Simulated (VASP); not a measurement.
# NaLiICl (P4/mmm) in VASP: G0W0 quasiparticle levels with r2SCAN

Aim: the G0W0 quasiparticle levels of NaLiICl with r2SCAN.

All numbers are computed with VASP 6.6.1; they aren't measurements. Logs are shortened: lines on timing, memory, paths and dates and some standing lists are left out, and cuts for length are marked.

### 1 The cell of the first run

The structure is tetragonal, space group P4/mmm (No. 123). The conventional cell has a = 4.067 Å, b = 4.067 Å, c = 6.139 Å, α = 90.00°, β = 90.00°, γ = 90.00°. Within 3.8 Å of Na (site symmetry 4/mmm) lie 4 Cl at 2.88 Å and 2 I at 3.07 Å. Within 3.8 Å of Li (site symmetry 4/mmm) lie 4 I at 2.88 Å and 2 Cl at 3.07 Å. Within 3.8 Å of I (site symmetry 4/mmm) lie 4 Li at 2.88 Å and 2 Na at 3.07 Å. Cl (site symmetry 4/mmm) has 4 Na at 2.88 Å and 2 Li at 3.07 Å within 3.8 Å.

### 2 G0W0 quasiparticle levels, r2SCAN

File POSCAR:

```
NaLiICl
1.0
    4.0665847075      0.0000000000      0.0000000000
    0.0000000000      4.0665847075      0.0000000000
    0.0000000000      0.0000000000      6.1391868959
Na Li I Cl
1 1 1 1
Direct
    0.5000000000      0.5000000000      0.5000000000
    0.0000000000      0.0000000000      0.0000000000
    0.5000000000      0.5000000000      0.0000000000
    0.0000000000      0.0000000000      0.5000000000
```

File INCAR.step1:

```
SYSTEM = NaLiICl
PREC = Accurate
ENCUT = 500
EDIFF = 1E-8
ISMEAR = 0
SIGMA = 0.01
LREAL = .False.
LASPH = .True.
NELM = 60
ALGO = Normal
LWAVE = .True.
LCHARG = .False.
METAGGA = R2SCAN
LMIXTAU = .True.
```

File INCAR.step2:

```
SYSTEM = NaLiICl
PREC = Accurate
ENCUT = 500
EDIFF = 1E-8
ISMEAR = 0
SIGMA = 0.01
LREAL = .False.
LASPH = .True.
NELM = 1
ALGO = Exact
LWAVE = .True.
LCHARG = .False.
METAGGA = R2SCAN
LMIXTAU = .True.
NBANDS = 176
LOPTICS = .True.
ISTART = 1
```

File INCAR.step3:

```
SYSTEM = NaLiICl
PREC = Accurate
ENCUT = 500
EDIFF = 1E-8
ISMEAR = 0
SIGMA = 0.01
LREAL = .False.
LASPH = .True.
ALGO = EVGW0
LWAVE = .False.
LCHARG = .False.
METAGGA = R2SCAN
LMIXTAU = .True.
NELMGW = 1
NBANDS = 176
ENCUTGW = 80.0
NOMEGA = 48
PRECFOCK = Fast
ISTART = 1
NBANDSGW = 20
```

File KPOINTS:

```
Automatic mesh
0
Gamma
  6 6 4
  0 0 0
```

Potentials or basis: VASP PAW PBE potentials, release 64 (Na_sv_GW, Li_GW, I_GW, Cl_GW).

Run with:

```console
> cat potpaw_PBE.64/Na_sv_GW/POTCAR potpaw_PBE.64/Li_GW/POTCAR potpaw_PBE.64/I_GW/POTCAR potpaw_PBE.64/Cl_GW/POTCAR > POTCAR
> cp INCAR.step1 INCAR
> mpirun -np 1 vasp_std > vasp.out
> cp INCAR.step2 INCAR
> mpirun -np 1 vasp_std > vasp.out
> cp INCAR.step3 INCAR
> mpirun -np 1 vasp_std > vasp.out
```

OUTCAR:

```text
SYSTEM = NaLiICl
   PREC = Accurate
   ENCUT = 500
   EDIFF = 1E-8
   ISMEAR = 0
   LREAL = .False.
   LASPH = .True.
   METAGGA = R2SCAN
   NELMGW = 1
   ENCUTGW = 80.0
   PRECFOCK = Fast
   ISTART = 1

 ion  position               nearest neighbor table
   1  0.500  0.500  0.500-   3 3.07   3 3.07
   2  0.000  0.000  0.000-   3 2.88   3 2.88   3 2.88   3 2.88
   3  0.500  0.500  0.000-   2 2.88   2 2.88   2 2.88   2 2.88   1 3.07   1 3.07
   4  0.000  0.000  0.500-

  LATTYP: Found a simple tetragonal cell.
 ALAT       =     4.0665847075
 C/A-ratio  =     1.5096665476

  Lattice vectors:

 A1 = (   4.0665847075,   0.0000000000,   0.0000000000)
 A2 = (   0.0000000000,   4.0665847075,   0.0000000000)
 A3 = (   0.0000000000,   0.0000000000,   6.1391868959)

Analysis of symmetry for initial positions (statically):
=====================================================================
 Subroutine PRICEL returns:
 Original cell was already a primitive cell.

 Routine SETGRP: Setting up the symmetry group for a
 simple tetragonal supercell.

 Subroutine GETGRP returns: Found 16 space group operations
 (whereof 16 operations were pure point group operations)
 out of a pool of 16 trial point group operations.

The static configuration has the point symmetry D_4h.

Analysis of symmetry for dynamics (positions and initial velocities):
=====================================================================
 Subroutine PRICEL returns:
 Original cell was already a primitive cell.

 Routine SETGRP: Setting up the symmetry group for a
 simple tetragonal supercell.

 Subroutine GETGRP returns: Found 16 space group operations
 (whereof 16 operations were pure point group operations)
 out of a pool of 16 trial point group operations.

The dynamic configuration has the point symmetry D_4h.

 Subroutine INISYM returns: Found 16 space group operations
 (whereof 16 operations are pure point group operations),
 and found     1 'primitive' translations

----------------------------------------------------------------------------------------

                                     Primitive cell

  volume of cell :     101.5244

  direct lattice vectors                    reciprocal lattice vectors
     4.066584707  0.000000000  0.000000000     0.245906595  0.000000000  0.000000000
     0.000000000  4.066584707  0.000000000     0.000000000  0.245906595  0.000000000
     0.000000000  0.000000000  6.139186896     0.000000000  0.000000000  0.162888020

  length of vectors
     4.066584707  4.066584707  6.139186896     0.245906595  0.245906595  0.162888020

  position of ions in fractional coordinates (direct lattice)
     0.500000000  0.500000000  0.500000000
     0.000000000  0.000000000  0.000000000
     0.500000000  0.500000000  0.000000000
     0.000000000  0.000000000  0.500000000

  ion indices of the primitive-cell ions
   primitive index   ion index
                 1           1
                 2           2
                 3           3
                 4           4

----------------------------------------------------------------------------------------

 KPOINTS: Automatic mesh

Automatic generation of k-mesh.
 Grid dimensions read from file:
 generate k-points for:    6    6    4

 Generating k-lattice:

  Cartesian coordinates                     Fractional coordinates (reciprocal lattice)
     0.040984433  0.000000000  0.000000000     0.166666667  0.000000000  0.000000000
     0.000000000  0.040984433  0.000000000     0.000000000  0.166666667  0.000000000
     0.000000000  0.000000000  0.040722005     0.000000000  0.000000000  0.250000000

  Length of vectors
     0.040984433  0.040984433  0.040722005

  Shift w.r.t. Gamma in fractional coordinates (k-lattice)
     0.000000000  0.000000000  0.000000000

 Subroutine IBZKPT returns following result:
 ===========================================

 Found     30 irreducible k-points:

 Following reciprocal coordinates:
            Coordinates               Weight
  0.000000  0.000000  0.000000      1.000000
  0.166667  0.000000  0.000000      4.000000
  0.333333  0.000000  0.000000      4.000000
  0.500000  0.000000  0.000000      2.000000
  0.166667  0.166667  0.000000      4.000000
  0.333333  0.166667  0.000000      8.000000
[... 16 lines left out ...]
  0.333333  0.000000  0.500000      4.000000
  0.500000  0.000000  0.500000      2.000000
 [... further k-points ...]
   k-points           NKPTS =     30   k-points in BZ     NKDIM =    144   number of bands    NBANDS=    176
   number of dos      NEDOS =    301   number of ions     NIONS =      4
   total plane-waves  NPLWV =  43200
   dimension x,y,z NGX =    30 NGY =   30 NGZ =   48
   dimension x,y,z NGXF=    60 NGYF=   60 NGZF=   96
   ions per type =               1   1   1   1
   NGX,Y,Z   is equivalent  to a cutoff of  12.26, 12.26, 13.00 a.u.
   NGXF,Y,Z  is equivalent  to a cutoff of  24.53, 24.53, 26.00 a.u.
 SYSTEM =  NaLiICl
   PREC   = accura    normal or accurate (medium, high low for compatibility)
   ISTART =      1    job   : 0-new  1-cont  2-samecut
   ICHARG =      0    charge: 1-file 2-atom 10-const
   ISPIN  =      1    spin polarized calculation?
   LNONCOLLINEAR =      F non collinear calculations
   LSORBIT =      F    spin-orbit coupling
   LASPH  =      T    aspherical Exc in radial PAW
   ENCUT  =  500.0 eV  36.75 Ry    6.06 a.u.   7.41  7.41 11.19*2*pi/ulx,y,z
   NELM   =     60;   NELMIN=  2; NELMDL=  0     # of ELM steps
   EDIFF  = 0.1E-07   stopping-criterion for ELM
   LREAL  =      F    real-space projection
   EDIFFG = 0.1E-06   stopping-criterion for IOM
   NSW    =      0    number of steps for IOM
   IBRION =     -1    ionic relax: 0-MD 1-quasi-New 2-CG
   NFREE  =      0    steps in history (QN), initial steepest desc. (CG)
   ISIF   =      0    stress and relaxation
   ISYM   =      3    0-nonsym 1-usesym 2-fastsym
   POTIM  = 0.5000    time-step for ionic-motion
   TEBEG  =    0.0;   TEEND  =   0.0 temperature during run
   PSTRESS=    0.0 pullay stress
   NELECT =      24.0000    total number of electrons
   NUPDOWN=      -1.0000    fix difference up-down
   EMIN   =  10.00;   EMAX   =-10.00  energy-range for DOS
   EFERMI =   0.00;   METHOD = LEGACY
   ISMEAR =     0;   SIGMA  =   0.01  broadening in eV -4-tet -1-fermi 0-gaus
   EFERMI_NEDOS =   21; number of points for ismear=-14 and -15
   IALGO  =     38    algorithm
   IMIX   =      4    mixing-type and parameters
     AMIX     =   0.40;   BMIX     =  1.00
     AMIX_MAG =   1.60;   BMIX_MAG =  1.00
  volume/ion in A,a.u.               =      25.38       171.28
  Fermi-wavevector in a.u.,A,eV,Ry     =   1.012251  1.912878 13.941251  1.024653
  Thomas-Fermi vector in A             =   2.145350
   LORBIT       =      0    0 simple, 1 ext, 2 COOP (PROOUT), +10 PAW based schemes
   METAGGA = R2SCAN    functional components
   LHFCALC =     T    Hartree Fock is set to
   PRECFOCK=fast      Normal, Fast or Accurate (Low or Medium for compatibility)
   ENCUT4O =  -1.0   cutoff for four orbital integrals eV
   NKREDX  =     1    reduce k-point grid by
   NKREDY  =     1    reduce k-point grid by
   NKREDZ  =     1    reduce k-point grid by
   AEXX    =    1.0000 exact exchange contribution
   HFSCREEN=    0.0000 screening length (either q_TF or 0.3 A-1)
   HFSCREENC=   0.0000 screening length for correlation (either q_TF or 0.3 A-1)
   ENCUTFOCK=  -1.0 apply spherical cutoff to Coloumb kernel
   IVDW    =     0    specifies the selected vdW correction
   LEPSILON=     F    determine dielectric tensor
   LRPA    =     F    only Hartree local field effects (RPA)
   LRPAFORCE           =     F    calculate RPA forces
   ENCUTGW             =  80.0    cutoff for response function in eV
   ENCUTGWSOFT         =  64.0    soft cutoff for Coulomb kernel in GW response function in eV
   ENCUTLF             =  -1.0    cutoff for local field effects
   NELMGW              =     1    number of iterations in solving QP/BSE equation
   NELMHF              =     1    number of iterations in the inner HF iteration
   NKREDLFX            =     1    NKREDLFY  =   1   NKREDLFZ  =   1
 non-spin polarized calculation
 Gauss-broadening in eV      SIGMA  =   0.01
  energy-cutoff  :      500.00
  volume of cell :      101.52
 maximum number of plane-waves:      2609
 NGX is ok and might be reduce to    30
  NGX = 16; NGY = 16; NGZ = 24
   NGX = 15   NGY = 15   NGZ = 23
 maximum number of plane-waves:       180
 NGX is ok and might be reduce to    14

 QP shifts <psi_nk| G(iteration)W_0 |psi_nk>: iteration 1
 for sc-GW calculations column KS-energies equals QP-energies in previous step
 and V_xc(KS)=  KS-energies - (<T + V_ion + V_H > + <T+V_H+V_ion>^1  + <V_x>^1)

 k-point   1 :       0.0000    0.0000    0.0000
  band No.  KS-energies  QP-energies   sigma(KS)   V_xc(KS)     V^pw_x(r,r')   Z            occupation Imag(sigma)

      1     -52.0774     -60.9883     -43.4431     -32.2127     -49.2973       0.7935       2.0000       0.5342
      2     -22.5553     -28.1286     -36.5796     -29.6964     -41.4315       0.8097       2.0000       0.2717
      3     -22.5121     -28.1711     -36.6231     -29.7308     -41.4666       0.8211       2.0000       0.2688
      4     -22.5121     -28.1711     -36.6231     -29.7308     -41.4666       0.8211       2.0000       0.2688
      5     -13.6198     -14.1468     -16.7762     -16.0287     -24.2006       0.7050       2.0000       1.6131
      6     -11.5486     -12.3973     -13.8714     -12.7782     -19.0893       0.7764       2.0000       1.5876
[... 12 lines left out ...]
     19      10.2273      10.8780      -6.7425      -7.5469      -3.0901       0.8088       0.0000      -0.3367
     20      11.9687      13.0512      -7.2398      -8.5508      -3.7786       0.8256       0.0000      -0.2798

 k-point   2 :       0.1667    0.0000    0.0000
  band No.  KS-energies  QP-energies   sigma(KS)   V_xc(KS)     V^pw_x(r,r')   Z            occupation Imag(sigma)

      1     -52.0773     -60.9969     -43.4431     -32.2128     -49.2973       0.7942       2.0000       0.5342
      2     -22.5552     -28.1414     -36.5798     -29.6971     -41.4318       0.8116       2.0000       0.2717
      3     -22.5150     -28.1210     -36.6088     -29.7193     -41.4541       0.8137       2.0000       0.2714
      4     -22.5118     -28.1726     -36.6240     -29.7321     -41.4676       0.8214       2.0000       0.2687
      5     -13.5875     -14.1115     -16.8309     -16.0888     -24.2543       0.7061       2.0000       1.6020
      6     -11.4925     -12.3366     -13.8709     -12.7890     -19.0727       0.7801       2.0000       1.5787
[... 12 lines left out ...]
     19      10.3882      11.2201      -6.5766      -7.5779      -3.2596       0.8309       0.0000      -0.2433
     20      10.6032      11.3039      -6.7274      -7.5859      -3.2046       0.8161       0.0000      -0.3064
[... 487 lines left out ...]
      4     -22.5110     -28.1801     -36.6256     -29.7348     -41.4692       0.8227       2.0000       0.2686
      5     -13.5170     -14.0334     -16.9588     -16.2325     -24.3863       0.7110       2.0000       1.5776
      6     -11.3664     -12.2010     -13.8877     -12.8235     -19.0477       0.7843       2.0000       1.5587
[... 12 lines left out ...]
     19      10.5030      11.4284      -7.1265      -8.2395      -3.8131       0.8314       0.0000      -0.2390
     20      10.6667      11.3586      -7.3591      -8.2169      -3.7153       0.8066       0.0000      -0.3386

 k-point  24 :       0.5000    0.0000    0.5000
  band No.  KS-energies  QP-energies   sigma(KS)   V_xc(KS)     V^pw_x(r,r')   Z            occupation Imag(sigma)

      1     -52.0772     -61.1004     -43.4421     -32.2132     -49.2962       0.8036       2.0000       0.5342
      2     -22.5551     -28.1301     -36.5734     -29.6954     -41.4271       0.8106       2.0000       0.2746
      3     -22.5234     -28.0724     -36.5645     -29.6849     -41.4154       0.8066       2.0000       0.2791
      4     -22.5106     -28.1880     -36.6262     -29.7361     -41.4699       0.8240       2.0000       0.2686
      5     -13.4872     -14.0051     -17.0033     -16.2804     -24.4260       0.7163       2.0000       1.5694
      6     -11.2925     -12.1167     -13.9153     -12.8710     -19.0609       0.7892       2.0000       1.5451
[... 12 lines left out ...]
     19      10.5354      11.6527      -8.2780      -9.6494      -4.6955       0.8147       0.0000      -0.3057
     20      11.1290      11.7149      -7.0509      -7.7845      -3.2038       0.7987       0.0000      -0.3993

 [... further k-points ...]
```

It took 85 min on 1 thread of Intel Xeon Platinum 8259CL at 2.50GHz (Skylake/Cascade Lake), shared host; peak memory 4 GiB.

What came out:

* Quasiparticle gap: 6.68 eV
* Least direct quasiparticle gap: 7.02 eV
* Band gap of the starting levels on the mesh: 4.93 eV
* Least direct gap of the starting levels on the mesh: 5.22 eV

Caveat: bands, screening cutoff and mesh are small and nothing is extrapolated, so the quasiparticle values aren't converged; spin-orbit coupling is left out, which moves the levels of the heavy elements.
